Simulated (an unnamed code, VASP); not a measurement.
## Rh2N in two plane-wave programs

Aim: how closely do two programs agree when they are given the same cell, functional and k mesh? The two relaxations start from unlike cells of this crystal (the structure described is the unnamed code's start), so only their ends are compared.

Method: plane waves, with VASP 6.6.1 beside it; PBE, in the unnamed code.

The structure was built from a prototype and need not be the compound's stable phase.

### 1. Starting point

Symmetry: Fm-3m, No. 225, cubic system. The conventional cell has a = 5.100 Å, b = 5.100 Å, c = 5.100 Å, α = 90.00°, β = 90.00°, γ = 90.00°. Nearest to Rh lie 4 N at 2.21 Å. Nearest to N lie 8 Rh at 2.21 Å. As first built, before any earlier steps moved the atoms or strained the cell (in the runner's words): all Ir replaced by Rh and P replaced by N in the Fm-3m structure of PIr2. Farther neighbours and most contacts between anions are not listed.

### 2. VASP: relaxation of cell and atoms, PBE

The relaxed volume is the usual yardstick between codes: in a stiff, nearly cubic crystal its relative difference is about their pressure difference at one cell divided by the bulk modulus.

Lines of VASP's logs that name or quote its potential files are left out.

INCAR

```
SYSTEM = Rh2N
PREC = Accurate
ENCUT = 600
EDIFF = 1E-07
NELM = 120
ISMEAR = -1
SIGMA = 0.05
LREAL = .FALSE.
ALGO = Normal
GGA = PE
NBANDS = 23
LASPH = .TRUE.
LORBIT = 11
LWAVE = .FALSE.
LCHARG = .FALSE.
ISIF = 3
IBRION = 2
NSW = 80
EDIFFG = -0.005
GGA_COMPAT = .FALSE.
NELMIN = 4
```

POSCAR

```
Rh2N
1.0
    0.0000000000      2.6379305710      2.6379305710
    2.6379305710      0.0000000000      2.6379305710
    2.6379305710      2.6379305710      0.0000000000
Rh N
2 1
Direct
    0.7500000000      0.7500000000      0.7500000000
    0.2500000000      0.2500000000      0.2500000000
    0.0000000000      0.0000000000      0.0000000000
```

KPOINTS

```
Automatic mesh
0
Gamma
8 8 8
0 0 0
```

Potentials, in the order of the species: Rh_pv and N (PBE family, release 64).

On the command line:

```sh
> mpirun -np 1 vasp_std
```

Numbers of over 12 decimals in the logs are rounded to 6 here.

What it wrote:

```text
[banner, memory and clock lines left out]
running    1 mpi-ranks, on    1 nodes
 distrk:  each k-point on    1 cores,    1 groups
 distr:  one band on    1 cores,    1 groups

 POSCAR found type information on POSCAR RhN
 POSCAR found :  2 types and       3 ions
 LDA part: xc-table for (Slater+PW92), standard interpolation
 POSCAR, INCAR and KPOINTS ok, starting setup
 FFT: planning ... GRIDC
 FFT: planning ... GRID_SOFT
 FFT: planning ... GRID
 WAVECAR not read
 entering main loop
       N       E                     dE             d eps       ncg     rms          rms(c)
DAV:   1     0.402505087607E+03    0.40251E+03   -0.23309E+04  1334   0.186E+03
DAV:   2    -0.919600654966E+01   -0.41170E+03   -0.40001E+03  1544   0.537E+02
DAV:   3    -0.213260835984E+02   -0.12130E+02   -0.11926E+02  1460   0.980E+01
DAV:   4    -0.214308022413E+02   -0.10472E+00   -0.10465E+00  1481   0.964E+00
DAV:   5    -0.214320806447E+02   -0.12784E-02   -0.12784E-02  1502   0.106E+00    0.170E+01
DAV:   6    -0.210122158813E+02    0.41986E+00   -0.79181E+00  1591   0.269E+01    0.102E+01
DAV:   7    -0.201514790407E+02    0.86074E+00   -0.15600E+00  1576   0.135E+01    0.669E+00
DAV:   8    -0.201489934423E+02    0.24856E-02   -0.27483E-01  1334   0.334E+00    0.885E-01
DAV:   9    -0.201363900688E+02    0.12603E-01   -0.13179E-02  1390   0.911E-01    0.328E-01
DAV:  10    -0.201355485949E+02    0.84147E-03   -0.59360E-03  1397   0.548E-01    0.944E-02
DAV:  11    -0.201355485191E+02    0.75820E-07   -0.68010E-05  1446   0.684E-02    0.465E-02
DAV:  12    -0.201355426029E+02    0.59162E-05   -0.27358E-05  1460   0.333E-02    0.676E-03
DAV:  13    -0.201355423494E+02    0.25354E-06   -0.11580E-06  1467   0.102E-02    0.230E-03
DAV:  14    -0.201355423493E+02    0.94587E-10   -0.81582E-08   851   0.259E-03
   1 F= -.20135542E+02 E0= -.20124966E+02  d E =-.201355E+02
 curvature:   0.00 expect dE= 0.000E+00 dE for cont linesearch  0.000E+00
 trial: gam= 0.00000 g(F)=  0.698E-51 g(S)=  0.184E-04 ort = 0.000E+00 (trialstep = 0.100E+01)
 search vector abs. value=  0.184E-04
 bond charge predicted
       N       E                     dE             d eps       ncg     rms          rms(c)
DAV:   1    -0.201361280370E+02   -0.58569E-03   -0.10118E-02  1334   0.109E+00    0.173E-01
DAV:   2    -0.201356681226E+02    0.45991E-03   -0.24451E-03  1348   0.510E-01    0.864E-02
DAV:   3    -0.201355387730E+02    0.12935E-03   -0.20133E-04  1555   0.151E-01    0.357E-02
DAV:   4    -0.201355352942E+02    0.34788E-05   -0.68845E-05  1341   0.722E-02    0.129E-02
DAV:   5    -0.201355378327E+02   -0.25385E-05   -0.33142E-06  1425   0.163E-02    0.600E-03
DAV:   6    -0.201355392806E+02   -0.14479E-05   -0.64574E-07  1481   0.657E-03    0.448E-04
DAV:   7    -0.201355391442E+02    0.13637E-06   -0.51574E-08   681   0.164E-03    0.250E-04
DAV:   8    -0.201355390840E+02    0.60230E-07   -0.29844E-09   667   0.462E-04
   2 F= -.20135539E+02 E0= -.20124992E+02  d E =0.326528E-05
 trial-energy change:    0.000003  1 .order    0.000004   -0.000018    0.000027
 step:   0.4375(harm=  0.4070)  dis= 0.00000  next Energy=   -20.135546 (dE=-0.410E-05)
 bond charge predicted
       N       E                     dE             d eps       ncg     rms          rms(c)
DAV:   1    -0.201357342516E+02   -0.19511E-03   -0.32018E-03  1334   0.614E-01    0.970E-02
DAV:   2    -0.201355951275E+02    0.13912E-03   -0.78112E-04  1348   0.287E-01    0.489E-02
DAV:   3    -0.201355507846E+02    0.44343E-04   -0.64238E-05  1547   0.852E-02    0.203E-02
DAV:   4    -0.201355482172E+02    0.25674E-05   -0.21940E-05  1341   0.406E-02    0.731E-03
DAV:   5    -0.201355472328E+02    0.98441E-06   -0.10395E-06  1411   0.909E-03    0.344E-03
DAV:   6    -0.201355464765E+02    0.75628E-06   -0.20405E-07  1426   0.371E-03    0.253E-04
DAV:   7    -0.201355465575E+02   -0.80950E-07   -0.17853E-08   667   0.984E-04
   3 F= -.20135547E+02 E0= -.20124983E+02  d E =-.420823E-05
 curvature:  -0.20 expect dE=-0.714E-08 dE for cont linesearch -0.714E-08
 trial: gam= 0.00000 g(F)=  0.688E-51 g(S)=  0.352E-07 ort =-0.804E-06 (trialstep = 0.888E+00)
 search vector abs. value=  0.353E-07
 reached required accuracy - stopping structural energy minimisation
```

OUTCAR, selected parts (step 2):

```text
ion  position               nearest neighbor table
   1  0.750  0.750  0.750-   3 2.28   3 2.28   3 2.28   3 2.28   2 2.64   2 2.64   2 2.64   2 2.64
                             2 2.64   2 2.64
   2  0.250  0.250  0.250-   3 2.28   3 2.28   3 2.28   3 2.28   1 2.64   1 2.64   1 2.64   1 2.64
                             1 2.64   1 2.64
   3  0.000  0.000  0.000-   1 2.28   1 2.28   1 2.28   1 2.28   2 2.28   2 2.28   2 2.28   2 2.28

  LATTYP: Found a face centered cubic cell.
 ALAT       =     5.2758611420

 Subroutine GETGRP returns: Found 48 space group operations
 (whereof 48 operations were pure point group operations)

The static configuration has the point symmetry O_h .

 Found     29 irreducible k-points:

   k-points           NKPTS =     29   k-points in BZ     NKDIM =     29   number of bands    NBANDS=     23

   dimension x,y,z NGX =    30 NGY =   30 NGZ =   30
   dimension x,y,z NGXF=    60 NGYF=   60 NGZF=   60

   ENCUT  =  600.0 eV  44.10 Ry    6.64 a.u.   7.45  7.45  7.45*2*pi/ulx,y,z

   NELECT =      35.0000    total number of electrons

 k-points in reciprocal lattice and weights: Automatic mesh
   0.00000000  0.00000000  0.00000000       0.002
   0.12500000  0.00000000  0.00000000       0.016
   0.25000000  0.00000000  0.00000000       0.016
   0.37500000  0.00000000  0.00000000       0.016
   0.50000000  0.00000000  0.00000000       0.008
   0.12500000  0.12500000  0.00000000       0.012
   0.25000000  0.12500000  0.00000000       0.047
   0.37500000  0.12500000  0.00000000       0.047
   0.50000000  0.12500000  0.00000000       0.047
[...]
-0.37500000  0.50000000  0.12500000       0.023
  -0.25000000  0.50000000  0.25000000       0.012

 average (electrostatic) potential at core
       1 -72.2913       2 -72.2913       3 -60.9278

 E-fermi :  10.1214

 k-point     1 :       0.0000    0.0000    0.0000
  band No.  band energies     occupation
    ...
     12       5.0706      2.00000
     13       8.3488      2.00000
     14      10.0874      1.32728
     15      10.0874      1.32728
     16      10.0874      1.32728
     17      11.4832      0.00000
     18      11.4832      0.00000
     19      11.4832      0.00000
     20      11.5964      0.00000
     21      11.5964      0.00000
    ...

 k-point     2 :       0.1250    0.0000    0.0000
  band No.  band energies     occupation
    ...
     12       5.2397      2.00000
     13       8.8593      2.00000
     14       9.5003      1.99999
     15       9.8152      1.99563
     16       9.8152      1.99563
     17      11.1223      0.00000
     18      11.1223      0.00000
     19      11.5991      0.00000
     20      11.5991      0.00000
     21      11.6333      0.00000
    ...

 k-point     3 :       0.2500    0.0000    0.0000
  band No.  band energies     occupation
    ...
     14       9.1710      2.00000
     15       9.1710      2.00000
     16       9.9587      1.92559
     17      10.0672      1.49441
     18      10.0672      1.49441
     19      11.4728      0.00000
     20      11.7968      0.00000
     21      11.7968      0.00000
     22      16.8688      0.00000
     23      21.0182      0.00000

  Total        0.0008540      0.0008540      0.0008540      0.0000000      0.0000000      0.0000000
  in kB        0.0372842      0.0372842      0.0372842      0.0000000      0.0000000      0.0000000
  external PRESSURE =       0.0372842 kB  Pullay stress =       0.0000000 kB

  energy-cutoff  :      600.00
  volume of cell :       36.70
      direct lattice vectors                 reciprocal lattice vectors
     0.000000000  2.637568437  2.637568437    -0.189568541  0.189568541  0.189568541
     2.637568437 -0.000000000  2.637568437     0.189568541 -0.189568541  0.189568541
     2.637568437  2.637568437 -0.000000000     0.189568541  0.189568541 -0.189568541

 POSITION                                       TOTAL-FORCE (eV/Angst)
 -----------------------------------------------------------------------------------
      3.95635      3.95635      3.95635         0.000000      0.000000     -0.000000
      1.31878      1.31878      1.31878        -0.000000     -0.000000      0.000000
      0.00000      0.00000      0.00000        -0.000000     -0.000000      0.000000
 -----------------------------------------------------------------------------------
    total drift:                               -0.000000      0.000000      0.000000

  FREE ENERGIE OF THE ION-ELECTRON SYSTEM (eV)
  ---------------------------------------------------
  free  energy   TOTEN  =       -20.1355465575 eV

  energy  without entropy=      -20.1144194036  energy(sigma->0) =      -20.12498298

 reached required accuracy - stopping structural energy minimisation

 total charge
# of ion       s       p       d       tot
------------------------------------------
    1        0.313   6.242   7.214  13.769
    2        0.313   6.242   7.214  13.769
    3        1.305   2.138   0.000   3.444
--------------------------------------------------
tot          1.931  14.622  14.428  30.981

[... 3 further parts left out ...]
```

CONTCAR:

```
Rh2N
   1.00000000000000
     0.0000000000000000    2.6375684372672024    2.6375684372672024
     2.6375684372672024   -0.0000000000000000    2.6375684372672024
     2.6375684372672024    2.6375684372672024   -0.0000000000000000
  Rh              N
     2     1
Direct
     0.7500000000000000    0.7500000000000000    0.7500000000000000
     0.2500000000000000    0.2500000000000000    0.2500000000000000
     0.0000000000000000    0.0000000000000000    0.0000000000000000
```

This run has no spin polarisation, so a moment on Rh, if there is one, isn't seen. Its electron count is odd, so without a moment it is a metal by construction.

### 3. The unnamed code: relaxation of cell and atoms, PBE

The unnamed code runs on its default PAW (the set named soft_2) files.

Its own start cell and the same functional, mesh and smearing now go to the unnamed code, which takes its cutoff from its data sets.

input.yaml

```yaml
crystal:
  lattice:
    - [0.0, 2.54979949, 2.54979949]
    - [2.54979949, 0.0, 2.54979949]
    - [2.54979949, 2.54979949, 0.0]
  atoms:
    - { symbol: Rh, position: [0.75, 0.75, 0.75] }
    - { symbol: Rh, position: [0.25, 0.25, 0.25] }
    - { symbol: "N", position: [0.0, 0.0, 0.0] }
kpoints:
  mp_grid: { grid: [8, 8, 8] }
scf:
  occupations: { method: fermi_dirac, width: 0.05 }
hamiltonian:
  xc: pbe
output:
  forces: true
  stress: true
relax:
  f_tol: 0.02
  max_steps: 50
  cell: {}
```

On the command line:

```sh
> dft run input.yaml --threads 2 --pin off --max-ram 5120MiB --backend cpu --events-out ev --progress --plain --runs-dir out
```

What it wrote:

```text
Engine: dft, x86_64-unknown-linux-gnu
Pseudopotentials: kind: paw
Pseudopotential: Rh, paw, valence charge 17, recommended cutoff 420 eV (normal), Rh.paw
Pseudopotential: N, paw, valence charge 5, recommended cutoff 420 eV (normal), N.paw
Functional definition: PBE
  parameter kappa = 0.804
  parameter beta = 0.066725
  exchange = pbe_x(kappa = kappa, mu = beta*pi^2/3)
  correlation = pbe_c(beta = beta)
Crystal: 3 atoms, lattice volume = 33.155 Å³
Basis set: ecut = 420 eV, 645 PW (Γ), exchange–correlation on 50×50×50 points (8 copies of the dense FFT grid, shifted against one another)
Bands: 24, of which v1, the nominal top of the filled ones, is band 20 counted from 1 (19 counted from 0)
Symmetry: 48 space group operations
Space group: Fm-3m (ITA 225), of the structure as read, at distance tolerance 3.2e-5 Å
k-points: 29 of 512
Non-local potential: Rh, projectors of the file, l = 0: 3, l = 1: 2, l = 2: 2, l = 3: 1
Non-local potential: N, projectors of the file, l = 0: 2, l = 1: 2, l = 2: 1
PAW form: soft (Blöchl's): semilocal exchange-correlation on the pseudo side does not see the compensation charge
PAW one-centre angular grid: Rh, 590 points (default); XC on 64 Gauss nodes
PAW one-centre angular grid: N, 110 points (default); XC on 64 Gauss nodes
Initial density: superposition of atomic densities (neutral atoms: chi_scale 0, normalization atom), corrected by the library's trained network
Initial wavefunctions: pseudopotential atomic-orbital guess
Functional: x = pbe(κ = 0.804, μ = 0.219515), c = pbe(β = 0.066725)
SCF iter   1: F=—  HF=-13186.703189 eV  |F-HF|=—  |Δ(HF+E_count)|=         —  Δρ=7.47e-3  dr2=1.70e-2  ethr=1.77e-3  ⟨swp⟩=6.3  Hψ=2837  notcnv=0
preconditioner: auto → Kerker (q_TF=auto, 2.803 Å⁻¹)  [metal: Δε(μ)=0.050 eV  Ē_g=8.130 eV  σ=0.050 eV  W_gap=0.23  n_scr=14 (ndim 8)  ℏωp=30.9 eV  f_vac=0.000  D(μ)=2.05/eV (n_scr^D=14)]
SCF iter   2: F=—  HF=-13186.702443 eV  |F-HF|=—  |Δ(HF+E_count)|=   7.45e-4  Δρ=3.79e-3  dr2=4.86e-3  ethr=4.35e-5  ⟨swp⟩=1.4  Hψ=983  notcnv=0
SCF iter   3: F=—  HF=-13186.702153 eV  |F-HF|=—  |Δ(HF+E_count)|=   2.90e-4  Δρ=5.37e-4  dr2=7.55e-5  ethr=1.25e-5  ⟨swp⟩=2.0  Hψ=788  notcnv=0
SCF iter   4: F=—  HF=-13186.702127 eV  |F-HF|=—  |Δ(HF+E_count)|=   2.62e-5  Δρ=8.09e-5  dr2=2.32e-6  ethr=1.94e-7  ⟨swp⟩=2.0  Hψ=993  notcnv=0
SCF iter   5: F=—  HF=-13186.702127 eV  |F-HF|=—  |Δ(HF+E_count)|=   2.04e-7  Δρ=2.30e-5  dr2=1.83e-7  ethr=5.94e-9  ⟨swp⟩=2.2  Hψ=1052  notcnv=0
SCF iter   6: F=-13186.702127 eV  HF=-13186.702127 eV  |F-HF|=2.66e-10  |Δ(HF+E_count)|=  1.13e-10  Δρ=9.05e-6  dr2=3.40e-8  ethr=2.56e-10  ⟨swp⟩=4.0  Hψ=2259  notcnv=0
SCF 1 converged in 6 iterations: F = -13186.702127 eV  dr2 = 3.40e-8
  greatest PAW one-centre occupation: 1.000 electrons in one spin orbital (limit 2), on the Rh atom at site 1 (counted from 0), in its partial waves of l = 0
relax step   1: F+E_penalty+E_count = -13186.70212693 eV  Δ(F+E_penalty+E_count) = +0.000e0 eV  max|allowed force component| = 1.542e-18 eV/Å  Δτ_max = 0.0000 Å  P = +29.835 GPa  Ω = 33.155 Å³  (6 SCF iters, dr2 threshold 1.00e-7 eV, accepted)
[...]
relax step   4: F+E_penalty+E_count = -13187.00221338 eV  Δ(F+E_penalty+E_count) = -9.840e-3 eV  max|allowed force component| = 3.161e-17 eV/Å  Δτ_max = 0.0000 Å  P = +0.295 GPa  Ω = 36.675 Å³  stress off target by 2.95e-1 GPa  SCF on the basis re-selected at this cell (its energy is not comparable with the rows above)  (7 SCF iters)
[...]
relax step   5: F+E_penalty+E_count = -13187.00217197 eV  Δ(F+E_penalty+E_count) = +4.141e-5 eV  max|allowed force component| = 2.583e-17 eV/Å  Δτ_max = 0.0000 Å  P = +0.006 GPa  Ω = 36.722 Å³  energy of the carried Pulay correction = -8.529e-5 eV  (6 SCF iters, dr2 threshold 2.18e-7 eV, accepted)
[...]
relax step   6: F+E_penalty+E_count = -13187.00225569 eV  Δ(F+E_penalty+E_count) = -8.372e-5 eV  max|allowed force component| = 2.159e-17 eV/Å  Δτ_max = 0.0000 Å  P = +0.006 GPa  Ω = 36.722 Å³  stress off target by 6.17e-3 GPa  SCF on the basis re-selected at this cell (its energy is not comparable with the rows above)  (8 SCF iters)
basis re-selected at this cell: Δ(F+E_penalty+E_count) = -8.372e-5 eV, ΔP = +0.000 GPa vs the last step (what re-selecting the basis moved, of the pressure what is left beyond the Pulay correction that the steps carried, after the strain that the cell walked since its last selection, with what the two solves' SCF thresholds leave and, on support functions, any second-order correction that the steps lacked; it is no m [...]
SCF converged after 8 iterations
Free energy (F): -13187.002256 eV
Harris-Foulkes:  -13187.002256 eV  (|F-HF|=0.00e0)
Internal energy: -13186.981078 eV  (E = F + TS)
E sigma→0 (E₀):  -13186.991667 eV
Entropy (-TS):   -0.021178 eV (-7.059 meV/atom)
Fermi energy:    18.568145 eV
--- Per-component energies (eV) ---
  E_band       = -247.155381
  E_kinetic    = 1273.726432
  E_local      = -3740.074880  (includes V_loc(G=0)·N_el)
  E_nonlocal   = 761.511142
  E_hartree    = 1325.977431
  E_xc         = -501.418269
  E_vxc        = -630.268815  (∫ρ·V_xc dr)
  E_paw        = -7302.571341  (= ΣΔE_a)
  E_vpaw       = -564.006001  (= ΣTr[D̂ρ^β])
  E_aug_tail   = 0.001878  (compensation charges beyond the density's cutoff)
  E_ewald      = -5004.133470
  E_smearing   = -0.021178  (= −TS)
  E_closure    = 0.000000  (closes the sum)
  Σ components = -13187.002256   (vs F -13187.002256, Δ=0.00e0)
--- Forces (eV/Å), atoms counted from 1 ---
  atom   1  Rh    -0.00000000     0.00000000    -0.00000000
  atom   2  Rh     0.00000000    -0.00000000     0.00000000
  atom   3  N     -0.00000000     0.00000000    -0.00000000
  max |Σ_I F_I| component: 4.63e-18 eV/Å
--- Stress (GPa, compression-positive) ---
        0.006167       0.000000       0.000000
        0.000000       0.006167       0.000000
        0.000000       0.000000       0.006167
  P = ⅓ Tr σ = 0.0062 GPa (0.062 kbar)
--- Relaxed structure (4 steps of the walk, 4 accepted, 2 SCFs on fresh bases) ---
  F+E_penalty+E_count = -13187.00225569 eV   max|allowed force component| = 2.159e-17 eV/Å   (the final SCF, on the basis selected at the relaxed cell)
  cell:  # Å, volume = 36.7216 Å³
    - [0, 2.638135, 2.638135]
    - [2.638135, 0, 2.638135]
    - [2.638135, 2.638135, 0]
  atoms:
    - { symbol: Rh, position: [0.750000, 0.750000, 0.750000] }
    - { symbol: Rh, position: [0.25, 0.25, 0.25] }
    - { symbol: N, position: [0, 0, 0] }
```

Run time: 3.3 s. Hardware: 2 threads of Intel Xeon Platinum 8488C (Sapphire Rapids), shared host; peak memory 0.38 GiB.

### 4. Differences

Known differences besides the potentials themselves: the data sets hold 39 valence electrons in the unnamed code (on its default PAW (the set named soft_2) files) and 35 in VASP; the cutoff is 420 eV in the unnamed code and 600 eV in VASP; the unnamed code adds a Pulay correction to the stress that steers its cell, VASP none. Total energies have different zeros and are not compared.

Compared:

| quantity | unnamed code | VASP | difference |
| --- | --- | --- | --- |
| volume (Å³) | 36.72 | 36.70 | +0.06 % |
| edge a after relaxation, in the typed setting (Å) | 3.731 | 3.730 | +0.02 % |

### 5. Results

| Item | Value |
| --- | --- |
| difference in volume (relaxation of cell and atoms, PBE) | 0.064 % |

**Reading.** The difference in volume is 0.064 % (relaxation of cell and atoms, PBE), within the 1.2 % picked in this series as the mark of a large difference, as far as the stopping tolerances let one tell. The data sets hold unlike numbers of valence electrons (39 in the unnamed code and 35 in VASP), so part of the differences may come from the potentials. Such differences can come from data sets, numerical settings and the points named under the comparisons, not from the functional's error against experiment.

[Lines on the potential files, build, host, timing and source positions are cut from VASP's logs without a mark.]

[Logs are printed without paths, hosts, clocks, repeated set-up lines and the standing remarks that a program may print on its own settings, such as how far it seeks lower states.]

[Hosts, paths, dates, database ids (printed as entryN), source tags and the programs' standing remarks are cut or masked in the printed files.]

[VASP runs that did not converge can be left out without a line of their own.]
